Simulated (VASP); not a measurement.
# NbSn₂: convergence, self-consistent run

NbSn₂, P1 (no. 1), 24 atoms in the cell. PBEsol; PAW potentials Sn_d, Nb_sv (PBE set). VASP 6.6.1.

Wanted: energy within 2 meV/atom; forces within 0.01 eV/Å.

What the run is for: forces in a large cell; Cell repeated: 1 × 1 × 2.

POSCAR:
```
NbSn2
1.0
    0.0000000000      4.9300000000      9.5635000000
    2.8238500000      0.0000000000      9.5635000000
    5.6477000000      9.8600000000      0.0000000000
Sn Nb
16 8
Direct
    0.6713910000      0.3256810000      0.3307310000
    0.6696060000      0.3273210000      0.8324100000
    0.3370230000      0.6588630000      0.1670020000
    0.3250640000      0.6732740000      0.6652710000
    0.5835480000      0.9194510000      0.2895010000
    0.5784740000      0.9155610000      0.7920580000
    0.9239630000      0.5757960000      0.4527810000
    0.9249480000      0.5756400000      0.9596500000
    0.9170000000      0.9211180000      0.0395800000
    0.9142930000      0.9168970000      0.5425140000
    0.0871690000      0.0808050000      0.4545260000
    0.0887100000      0.0787150000      0.9582250000
    0.3290160000      0.3344610000      0.0860970000
    0.3315360000      0.3380180000      0.5822250000
    0.1746190000      0.1605090000      0.1629510000
    0.1814720000      0.1550620000      0.6592240000
    0.6288880000      0.6198060000      0.1849410000
    0.6300090000      0.6244090000      0.6851800000
    0.3827300000      0.3644310000      0.3078360000
    0.3783140000      0.3650990000      0.8090740000
    0.6261210000      0.6240870000      0.4325530000
    0.6259480000      0.6203380000      0.9378300000
    0.8866100000      0.8641240000      0.3060860000
    0.8633780000      0.8892860000      0.8145750000
```

The series start from Plane-wave cutoff (eV): 340; Projection operators (LREAL): False; Precision mode (PREC): Normal; Parallel layout: defaults; Program: vasp_std; Electronic algorithm: ALGO=Normal; Electronic threshold (eV): 1e-5. Each series keeps the choices made before it, and each single choice may use up half of a tolerance.

## Plane-wave cutoff (eV)

| Plane-wave cutoff (eV) | Energy less reference (meV/atom) | Forces, largest deviation (eV/Å) | SCF iterations |
|---|---|---|---|
| 270 | -1.1 | 0.026 | 17 |
| 300 | 2.1 | 0.009 | 16 |
| 340 | 1.9 | 0.010 | 16 |
| 380 | 1.1 | 0.010 | 16 |
| 470 | 0.3 | 0.002 | 16 |
| 590 (reference) | 0.0 | 0.000 | 17 |

Chosen: 470, the loosest value from which every tighter one stays within half of the tolerance.

## Projection operators (LREAL)

| Projection operators (LREAL) | Energy less reference (meV/atom) | Forces, largest deviation (eV/Å) | SCF iterations |
|---|---|---|---|
| False | 0.0 | 0.000 | 16 |
| Auto, ROPT -0.0001 | -0.3 | 0.001 | 16 |
| Auto, ROPT -0.00025 | -0.2 | 0.005 | 16 |
| Auto, ROPT -0.0005 | -2.6 | 0.016 | 16 |
| Auto, ROPT -0.001 | -2.7 | 0.016 | 16 |
| Auto, ROPT -0.002 | -8.3 | 0.040 | 17 |

Chosen: Auto, ROPT -0.00025; it ran faster than the first row here, though the host's load varied.

## Precision mode (PREC)

| Precision mode (PREC) | Energy less reference (meV/atom) | Forces, largest deviation (eV/Å) | SCF iterations | Time (s) |
|---|---|---|---|---|
| SingleN | 0.1 | 0.016 | 16 | 38 |
| Normal | 0.0 | 0.005 | 16 | 41 |
| Accurate (reference) | 0.0 | 0.000 | 16 | 100 |

Chosen: Accurate; the one before it in the list is off by more than half of the tolerance.

## Parallel layout

| Parallel layout | Energy less reference (meV/atom) | Forces, largest deviation (eV/Å) | SCF iterations | Time (s) |
|---|---|---|---|---|
| defaults | 0.0 | 0.000 | 16 | 100 |
| NCORE=2 | 0.0 | 0.001 | 17 | 98 |
| NCORE=4 | 0.0 | 0.001 | 17 | 78 |
| NCORE=8 | 0.0 | 0.001 | 17 | 64 |
| NPAR=2 | 0.0 | 0.001 | 17 | 73 |

Chosen: NCORE=8.

## Program

| Program | Energy less reference (meV/atom) | Forces, largest deviation (eV/Å) | SCF iterations | Time (s) |
|---|---|---|---|---|
| vasp_std | 0.0 | 0.000 | 17 | 64 |
| vasp_gam | 0.0 | 0.001 | 17 | 49 |

Chosen: vasp_std; no other choice that stays within half of the tolerance saves 30 % of the time.

## Electronic algorithm

| Electronic algorithm | Energy less reference (meV/atom) | Forces, largest deviation (eV/Å) | SCF iterations | Time (s) |
|---|---|---|---|---|
| ALGO=Normal | 0.0 | 0.000 | 17 | 64 |
| ALGO=Fast | 0.0 | 0.014 | 49 | 177 |
| ALGO=VeryFast | 0.0 | 0.008 | 60 | 195 |
| ALGO=All ISEARCH=1 | 0.0 | 0.005 | 44 | 125 |

Chosen: ALGO=Normal.

## Electronic threshold (eV)

| Electronic threshold (eV) | Energy less reference (meV/atom) | Forces, largest deviation (eV/Å) | SCF iterations | Time (s) |
|---|---|---|---|---|
| 0.001 | 0.0 | 0.009 | 13 | 48 |
| 0.0001 | 0.0 | 0.003 | 15 | 57 |
| 1e-5 | 0.0 | 0.001 | 17 | 64 |
| 1e-6 | 0.0 | 0.001 | 18 | 70 |
| 1e-7 (reference) | 0.0 | 0.000 | 20 | 77 |

Chosen: 0.0001.

## All choices together

| Input | Energy less reference (meV/atom) | Forces, largest deviation (eV/Å) | Time (s) |
|---|---|---|---|
| the program's defaults (naive) | 3.4 | 0.066 | 19 |
| chosen settings | 0.1 | 0.005 | 57 |
| reference settings throughout | 0.0 | 0.000 | 114 |

The tolerance is met.

## The input

INCAR:
```
SYSTEM = NbSn2
GGA = PS
ISMEAR = 1
SIGMA = 0.1
LWAVE = .False.
LCHARG = .False.
ISIF = 2
ISYM = 0
PREC = Accurate
LASPH = .True.
LREAL = Auto
ALGO = Normal
EDIFF = 1E-4
NELM = 120
GGA_COMPAT = .False.
ENCUT = 470
ROPT = -0.00025 -0.00025
NCORE = 8
```

KPOINTS:
```
k-points
0
Gamma
  1 1 1
```

Commands:
```
cat potpaw_PBE.64/Sn_d/POTCAR potpaw_PBE.64/Nb_sv/POTCAR > POTCAR
mpirun -np 8 vasp_std > vasp.out
```

Limits: Only the k mesh 1 × 1 × 1 was run, so its error is untested.

The chosen input took VASP 6.6.1 57 s on 8 cores (Intel Xeon Platinum 8259CL @ 2.50GHz (Skylake/Cascade Lake)), a shared host.

## An input that fails: Gamma-only program on a mesh of k points

VASP's message: You are using the Gamma-point-only version with more than one k-point or some other non-Gamma k-point.

k mesh: 1 × 1 × 1 becomes 2 × 2 × 2.

Changes against the starting input:
```
- NELM = 120
+ NELM = 70
- vasp_std
+ vasp_gam
(KPOINTS)
-k-points
+Automatic mesh
-  1 1 1
+  2 2 2
+  0 0 0
```
